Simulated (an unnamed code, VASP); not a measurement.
## Cross-check of Co2CuS4 (Carrollite) between VASP and the unnamed code

Wanted: the spread between two codes on one cell, functional and k mesh. The cell is taken from a series of runs on this material, whose earlier steps may have relaxed, scaled, displaced or heated it; both programs get it as it stands.

Program: the unnamed code. Level of theory: plane waves, with VASP 6.6.1 beside it; PBE. Results are calculated unless marked as measured.

## Step 1: Starting point

Symmetry: Fd-3m, No. 227, cubic system. The conventional cell has a = 9.464 Å, b = 9.464 Å, c = 9.464 Å, α = 90.00°, β = 90.00°, γ = 90.00°. Co has 6 S at 2.30 Å nearest. Cu has 4 S at 2.16 Å nearest. Nearest to S lie 1 Cu at 2.16 Å and 3 Co at 2.30 Å. Farther neighbours and most contacts between anions are not listed.

As a file:

```cif
data_structure
_symmetry_space_group_name_H-M 'Fd-3m:1'
_symmetry_Int_Tables_number 227
_cell_length_a 9.4640
_cell_length_b 9.4640
_cell_length_c 9.4640
_cell_angle_alpha 90.000
_cell_angle_beta 90.000
_cell_angle_gamma 90.000
_cell_volume 847.66
loop_
_atom_site_label
_atom_site_type_symbol
_atom_site_symmetry_multiplicity
_atom_site_Wyckoff_symbol
_atom_site_fract_x
_atom_site_fract_y
_atom_site_fract_z
_atom_site_occupancy
Co1 Co 16 d 0.12500 0.62500 0.12500 1
Cu1 Cu 8 a 0.25000 0.25000 0.25000 1
S1 S 32 e 0.38200 0.38200 0.38200 1
```

## Step 2: VASP: relaxation of cell and atoms, PBE

The relaxed volume is the usual yardstick between codes: in a stiff, nearly cubic crystal its relative difference is about their pressure difference at one cell divided by the bulk modulus.

Lines of VASP's logs that name or quote its potential files are left out.

Input file INCAR:

```
SYSTEM = Co2CuS4
PREC = Accurate
ENCUT = 600
EDIFF = 1E-07
NELM = 120
ISMEAR = -1
SIGMA = 0.1
LREAL = .FALSE.
ALGO = Normal
GGA = PE
NBANDS = 67
LASPH = .TRUE.
LORBIT = 11
LWAVE = .FALSE.
LCHARG = .FALSE.
ISIF = 3
IBRION = 2
NSW = 80
EDIFFG = -0.005
GGA_COMPAT = .FALSE.
NELMIN = 4
KPAR = 4
```

Input file POSCAR:

```
Co2CuS4
1.0
    0.0000000000      4.7320000000      4.7320000000
    4.7320000000      0.0000000000      4.7320000000
    4.7320000000      4.7320000000      0.0000000000
Co Cu S
4 2 8
Direct
    0.1250000000      0.1250000000      0.1250000000
    0.6250000000      0.1250000000      0.1250000000
    0.1250000000      0.1250000000      0.6250000000
    0.1250000000      0.6250000000      0.1250000000
    0.7500000000      0.7500000000      0.7500000000
    0.5000000000      0.5000000000      0.5000000000
    0.8820000000      0.8820000000      0.8820000000
    0.8960000000      0.3680000000      0.3680000000
    0.8820000000      0.8820000000      0.3540000000
    0.3680000000      0.8960000000      0.3680000000
    0.3540000000      0.8820000000      0.8820000000
    0.3680000000      0.3680000000      0.3680000000
    0.8820000000      0.3540000000      0.8820000000
    0.3680000000      0.3680000000      0.8960000000
```

Input file KPOINTS:

```
Automatic mesh
0
Gamma
6 6 6
0 0 0
```

The projector-augmented-wave data sets are Co, Cu and S (PBE family, release 64).

Launch:

```console
> mpirun -np 4 vasp_std
```

Numbers of over 12 decimals in the logs are rounded to 6 here.

What it wrote:

```text
[banner, memory and clock lines left out]
running    4 mpi-ranks, on    1 nodes
 distrk:  each k-point on    1 cores,    4 groups
 distr:  one band on    1 cores,    1 groups

 POSCAR found type information on POSCAR CoCuS
 POSCAR found :  3 types and      14 ions
 LDA part: xc-table for (Slater+PW92), standard interpolation
 POSCAR, INCAR and KPOINTS ok, starting setup
 FFT: planning ... GRIDC
 FFT: planning ... GRID_SOFT
 FFT: planning ... GRID
 WAVECAR not read
 entering main loop
       N       E                     dE             d eps       ncg     rms          rms(c)
DAV:   1     0.108885733396E+04    0.10889E+04   -0.49105E+04  2144   0.202E+03
DAV:   2     0.103343144762E+03   -0.98551E+03   -0.94780E+03  2153   0.466E+02
DAV:   3    -0.674980592308E+02   -0.17084E+03   -0.15561E+03  2660   0.199E+02
DAV:   4    -0.853752994105E+02   -0.17877E+02   -0.17468E+02  3176   0.673E+01
DAV:   5    -0.859506791321E+02   -0.57538E+00   -0.57302E+00  3160   0.135E+01    0.357E+01
DAV:   6    -0.102320871309E+03   -0.16370E+02   -0.21654E+02  3440   0.199E+02    0.496E+01
DAV:   7    -0.756653168395E+02    0.26656E+02   -0.70676E+01  2736   0.131E+02    0.187E+01
DAV:   8    -0.738114888516E+02    0.18538E+01   -0.22355E+01  3581   0.984E+01    0.102E+01
DAV:   9    -0.740984210643E+02   -0.28693E+00   -0.83246E+00  3944   0.344E+01    0.408E+00
DAV:  10    -0.740058701331E+02    0.92551E-01   -0.46454E-01  3253   0.856E+00    0.157E+00
DAV:  11    -0.740112173913E+02   -0.53473E-02   -0.16409E-01  3152   0.109E+01    0.122E+00
DAV:  12    -0.739996632793E+02    0.11554E-01   -0.62680E-02  3706   0.481E+00    0.383E-01
DAV:  13    -0.739984069239E+02    0.12564E-02   -0.50992E-03  3416   0.890E-01    0.251E-01
DAV:  14    -0.739982890863E+02    0.11784E-03   -0.14811E-03  3201   0.170E-01    0.178E-01
DAV:  15    -0.739979906359E+02    0.29845E-03   -0.10045E-03  3088   0.102E+00    0.455E-02
DAV:  16    -0.739980232997E+02   -0.32664E-04   -0.36462E-04  3335   0.152E-01    0.213E-02
DAV:  17    -0.739980209217E+02    0.23780E-05   -0.13012E-05  3808   0.654E-02    0.125E-02
DAV:  18    -0.739980195887E+02    0.13330E-05   -0.42109E-06  3559   0.439E-02    0.333E-03
DAV:  19    -0.739980198375E+02   -0.24877E-06   -0.15516E-06  3056   0.113E-02    0.163E-03
DAV:  20    -0.739980198042E+02    0.33277E-07   -0.67079E-08  1487   0.583E-03
   1 F= -.73998020E+02 E0= -.73868954E+02  d E =-.739980E+02
[...]
2 F= -.74669031E+02 E0= -.74547582E+02  d E =-.671011E+00
[...]
3 F= -.74669425E+02 E0= -.74548141E+02  d E =-.671405E+00
[...]
4 F= -.74691511E+02 E0= -.74564884E+02  d E =-.220865E-01
[...]
5 F= -.74698128E+02 E0= -.74573295E+02  d E =-.287035E-01
[...]
6 F= -.74698118E+02 E0= -.74573212E+02  d E =-.286931E-01
 curvature:  -0.37 expect dE=-0.324E-03 dE for cont linesearch -0.590E-05
 ZBRENT: accuracy reached
 trial: gam= 0.04803 g(F)=  0.670E-03 g(S)=  0.199E-03 ort =-0.121E-02 (trialstep = 0.941E+00)
 search vector abs. value=  0.966E-03
 bond charge predicted
       N       E                     dE             d eps       ncg     rms          rms(c)
DAV:   1    -0.746980598655E+02    0.58140E-04   -0.40796E-02  2270   0.687E-01    0.117E-01
DAV:   2    -0.746985809030E+02   -0.52104E-03   -0.58348E-03  3311   0.520E-01    0.896E-02
DAV:   3    -0.746985420162E+02    0.38887E-04   -0.49602E-04  2752   0.283E-01    0.601E-02
DAV:   4    -0.746985197386E+02    0.22278E-04   -0.12490E-04  3533   0.236E-01    0.469E-02
DAV:   5    -0.746985103809E+02    0.93577E-05   -0.39119E-05  3253   0.156E-01    0.301E-02
DAV:   6    -0.746985085862E+02    0.17948E-05   -0.26220E-05  3735   0.426E-02    0.105E-02
DAV:   7    -0.746985088407E+02   -0.25455E-06   -0.63592E-06  3210   0.278E-02    0.663E-03
DAV:   8    -0.746985090149E+02   -0.17418E-06   -0.71982E-07  2436   0.130E-02    0.394E-03
DAV:   9    -0.746985088520E+02    0.16289E-06   -0.98531E-08  1293   0.569E-03    0.173E-03
DAV:  10    -0.746985088196E+02    0.32371E-07   -0.31782E-07  1948   0.277E-03
   7 F= -.74698509E+02 E0= -.74573705E+02  d E =-.390784E-03
 trial-energy change:   -0.000391  1 .order   -0.000386   -0.000764   -0.000009
 step:   0.9527(harm=  0.9531)  dis= 0.00133  next Energy=   -74.698509 (dE=-0.391E-03)
 reached required accuracy - stopping structural energy minimisation
```

Hardware: 4 MPI ranks of Intel Xeon 6975P-C (Granite Rapids), shared host.

OUTCAR, selected parts (step 2):

```text
ion  position               nearest neighbor table
   1  0.125  0.125  0.125-   8 2.30   9 2.30  10 2.30  11 2.30  13 2.30  14 2.30
   2  0.625  0.125  0.125-   9 2.30  10 2.30  13 2.30  14 2.30   7 2.30  12 2.30
   3  0.125  0.125  0.625-   8 2.30  10 2.30  11 2.30  13 2.30  12 2.30   7 2.30
   4  0.125  0.625  0.125-   8 2.30   9 2.30  11 2.30  14 2.30  12 2.30   7 2.30
   5  0.750  0.750  0.750-   7 2.16   9 2.16  11 2.16  13 2.16
   6  0.500  0.500  0.500-  12 2.16  10 2.16   8 2.16  14 2.16
   7  0.882  0.882  0.882-   5 2.16   3 2.30   4 2.30   2 2.30
   8  0.896  0.368  0.368-   6 2.16   4 2.30   3 2.30   1 2.30
   9  0.882  0.882  0.354-   5 2.16   4 2.30   2 2.30   1 2.30
  10  0.368  0.896  0.368-   6 2.16   3 2.30   2 2.30   1 2.30
  11  0.354  0.882  0.882-   5 2.16   4 2.30   3 2.30   1 2.30
  12  0.368  0.368  0.368-   6 2.16   3 2.30   4 2.30   2 2.30
  13  0.882  0.354  0.882-   5 2.16   3 2.30   2 2.30   1 2.30
  14  0.368  0.368  0.896-   6 2.16   4 2.30   2 2.30   1 2.30

  LATTYP: Found a face centered cubic cell.
 ALAT       =     9.4640000000

 Subroutine GETGRP returns: Found 48 space group operations
 (whereof 24 operations were pure point group operations)

The static configuration has the point symmetry T_d .
 The point group associated with its full space group is O_h .

 Found     16 irreducible k-points:

   k-points           NKPTS =     16   k-points in BZ     NKDIM =     16   number of bands    NBANDS=     67

   dimension x,y,z NGX =    54 NGY =   54 NGZ =   54
   dimension x,y,z NGXF=   108 NGYF=  108 NGZF=  108

   ENCUT  =  600.0 eV  44.10 Ry    6.64 a.u.  13.37 13.37 13.37*2*pi/ulx,y,z

   NELECT =     106.0000    total number of electrons

 k-points in reciprocal lattice and weights: Automatic mesh
   0.00000000  0.00000000  0.00000000       0.005
   0.16666667  0.00000000  0.00000000       0.037
   0.33333333  0.00000000  0.00000000       0.037
   0.50000000  0.00000000  0.00000000       0.019
   0.16666667  0.16666667  0.00000000       0.028
   0.33333333  0.16666667  0.00000000       0.111
   0.50000000  0.16666667  0.00000000       0.111
  -0.33333333  0.16666667  0.00000000       0.111
  -0.16666667  0.16666667  0.00000000       0.056
[...]
-0.33333333  0.33333333  0.16666667       0.111
  -0.33333333  0.50000000  0.16666667       0.056

 average (electrostatic) potential at core
       1 -81.7513       2 -81.7513       3 -81.7513       4 -81.7513       5 -64.5388
       6 -64.5388       7 -85.2908       8 -85.2908       9 -85.2908      10 -85.2908
      11 -85.2908      12 -85.2908      13 -85.2908      14 -85.2908

 E-fermi :   6.7436

 k-point     1 :       0.0000    0.0000    0.0000
  band No.  band energies     occupation
    ...
     47       5.7135      1.99993
     48       5.7135      1.99993
     49       5.8382      1.99977
     50       5.8382      1.99977
     51       5.8382      1.99977
     52       6.9936      0.15179
     53       6.9936      0.15179
     54       6.9936      0.15179
     55       8.8337      0.00000
     56       8.8337      0.00000
    ...

 k-point     2 :       0.1667    0.0000    0.0000
  band No.  band energies     occupation
    ...
     48       5.7626      1.99989
     49       5.8400      1.99976
     50       5.8400      1.99976
     51       5.8894      1.99961
     52       6.7276      1.08005
     53       6.9685      0.19102
     54       6.9685      0.19102
     55       8.5273      0.00000
     56       8.5994      0.00000
     57       8.5994      0.00000
    ...

 k-point     3 :       0.3333    0.0000    0.0000
  band No.  band energies     occupation
    ...
     50       5.9852      1.99898
     51       5.9880      1.99896
     52       6.4070      1.93328
     53       6.7951      0.74826
     54       6.7951      0.74824
     55       8.0072      0.00001
     56       8.1834      0.00000
     57       8.1834      0.00000
     58       8.4037      0.00000
     59       8.4268      0.00000
    ...

  Total       -0.0511401     -0.0511401     -0.0511401      0.0000000      0.0000000      0.0000000
  in kB       -0.3842091     -0.3842091     -0.3842091      0.0000000      0.0000000      0.0000000
  external PRESSURE =      -0.3842091 kB  Pullay stress =       0.0000000 kB

  energy-cutoff  :      600.00
  volume of cell :      213.26
      direct lattice vectors                 reciprocal lattice vectors
     0.000000000  4.741964369  4.741964369    -0.105441535  0.105441535  0.105441535
     4.741964369 -0.000000000  4.741964369     0.105441535 -0.105441535  0.105441535
     4.741964369  4.741964369  0.000000000     0.105441535  0.105441535 -0.105441535

 POSITION                                       TOTAL-FORCE (eV/Angst)
 -----------------------------------------------------------------------------------
      1.18549      1.18549      1.18549        -0.000000     -0.000000     -0.000000
      1.18549      3.55647      3.55647        -0.000000     -0.000000     -0.000000
      3.55647      3.55647      1.18549        -0.000000     -0.000000     -0.000000
      3.55647      1.18549      3.55647        -0.000000     -0.000000     -0.000000
      7.11295      7.11295      7.11295        -0.000000     -0.000000     -0.000000
      4.74196      4.74196      4.74196        -0.000000     -0.000000     -0.000000
      8.42182      8.42182      8.42182         0.000218      0.000218      0.000218
      3.43310      6.05083      6.05083        -0.000218      0.000218      0.000218
      5.80408      5.80408      8.42182        -0.000218     -0.000218      0.000218
      6.05083      3.43310      6.05083         0.000218     -0.000218      0.000218
      8.42182      5.80408      5.80408         0.000218     -0.000218     -0.000218
      3.43310      3.43310      3.43310        -0.000218     -0.000218     -0.000218
      5.80408      8.42182      5.80408        -0.000218      0.000218     -0.000218
      6.05083      6.05083      3.43310         0.000218      0.000218     -0.000218
 -----------------------------------------------------------------------------------
    total drift:                                0.000000      0.000000     -0.000000

  FREE ENERGIE OF THE ION-ELECTRON SYSTEM (eV)
  ---------------------------------------------------
  free  energy   TOTEN  =       -74.6985088196 eV

  energy  without entropy=      -74.4489020495  energy(sigma->0) =      -74.57370543

 reached required accuracy - stopping structural energy minimisation

 total charge
# of ion       s       p       d       tot
------------------------------------------
    1        0.444   0.603   7.390   8.437
    2        0.444   0.603   7.390   8.437
    3        0.444   0.603   7.390   8.437
    4        0.444   0.603   7.390   8.437
    5        0.413   0.418   9.165   9.996
    6        0.413   0.418   9.165   9.996
    7        1.339   2.331   0.000   3.670
    8        1.339   2.331   0.000   3.670
    9        1.339   2.331   0.000   3.670
   10        1.339   2.331   0.000   3.670
   11        1.339   2.331   0.000   3.670
   12        1.339   2.331   0.000   3.670
   13        1.339   2.331   0.000   3.670
   14        1.339   2.331   0.000   3.670
--------------------------------------------------
tot         13.317  21.895  47.892  83.105

[... 3 further parts left out ...]
```

CONTCAR:

```
Co2CuS4
   1.00000000000000
     0.0000000000000000    4.7419643685928428    4.7419643685928428
     4.7419643685928428   -0.0000000000000000    4.7419643685928428
     4.7419643685928428    4.7419643685928428    0.0000000000000000
  Co              Cu              S
     4     2     8
Direct
     0.1250000000000000    0.1250000000000000    0.1250000000000000
     0.6250000000000000    0.1250000000000000    0.1250000000000000
     0.1250000000000000    0.1250000000000000    0.6250000000000000
     0.1250000000000000    0.6250000000000000    0.1250000000000000
     0.7500000000000000    0.7500000000000000    0.7500000000000000
     0.5000000000000000    0.5000000000000000    0.5000000000000000
     0.8880091476824777    0.8880091476824777    0.8880091476824777
     0.9140274430474403    0.3619908523175223    0.3619908523175223
     0.8880091476824777    0.8880091476824777    0.3359725569525597
     0.3619908523175223    0.9140274430474403    0.3619908523175223
     0.3359725569525597    0.8880091476824777    0.8880091476824777
     0.3619908523175223    0.3619908523175223    0.3619908523175223
     0.8880091476824777    0.3359725569525597    0.8880091476824777
     0.3619908523175223    0.3619908523175223    0.9140274430474403
```

This run has no spin polarisation, so a moment on Co and Cu, if there is one, isn't seen. The run keeps the 48 symmetry operations of its start, so it cannot find a distortion of lower symmetry.

(Continued in part 2 of 2.)

[Lines on the potential files, build, host, timing and source positions are cut from VASP's logs without a mark.]

[Logs are printed without paths, hosts, clocks, repeated set-up lines and the standing remarks that a program may print on its own settings, such as how far it seeks lower states.]

[Hosts, paths, dates, database ids (printed as entryN), source tags and the programs' standing remarks are cut or masked in the printed files.]

[VASP runs that did not converge can be left out without a line of their own.]
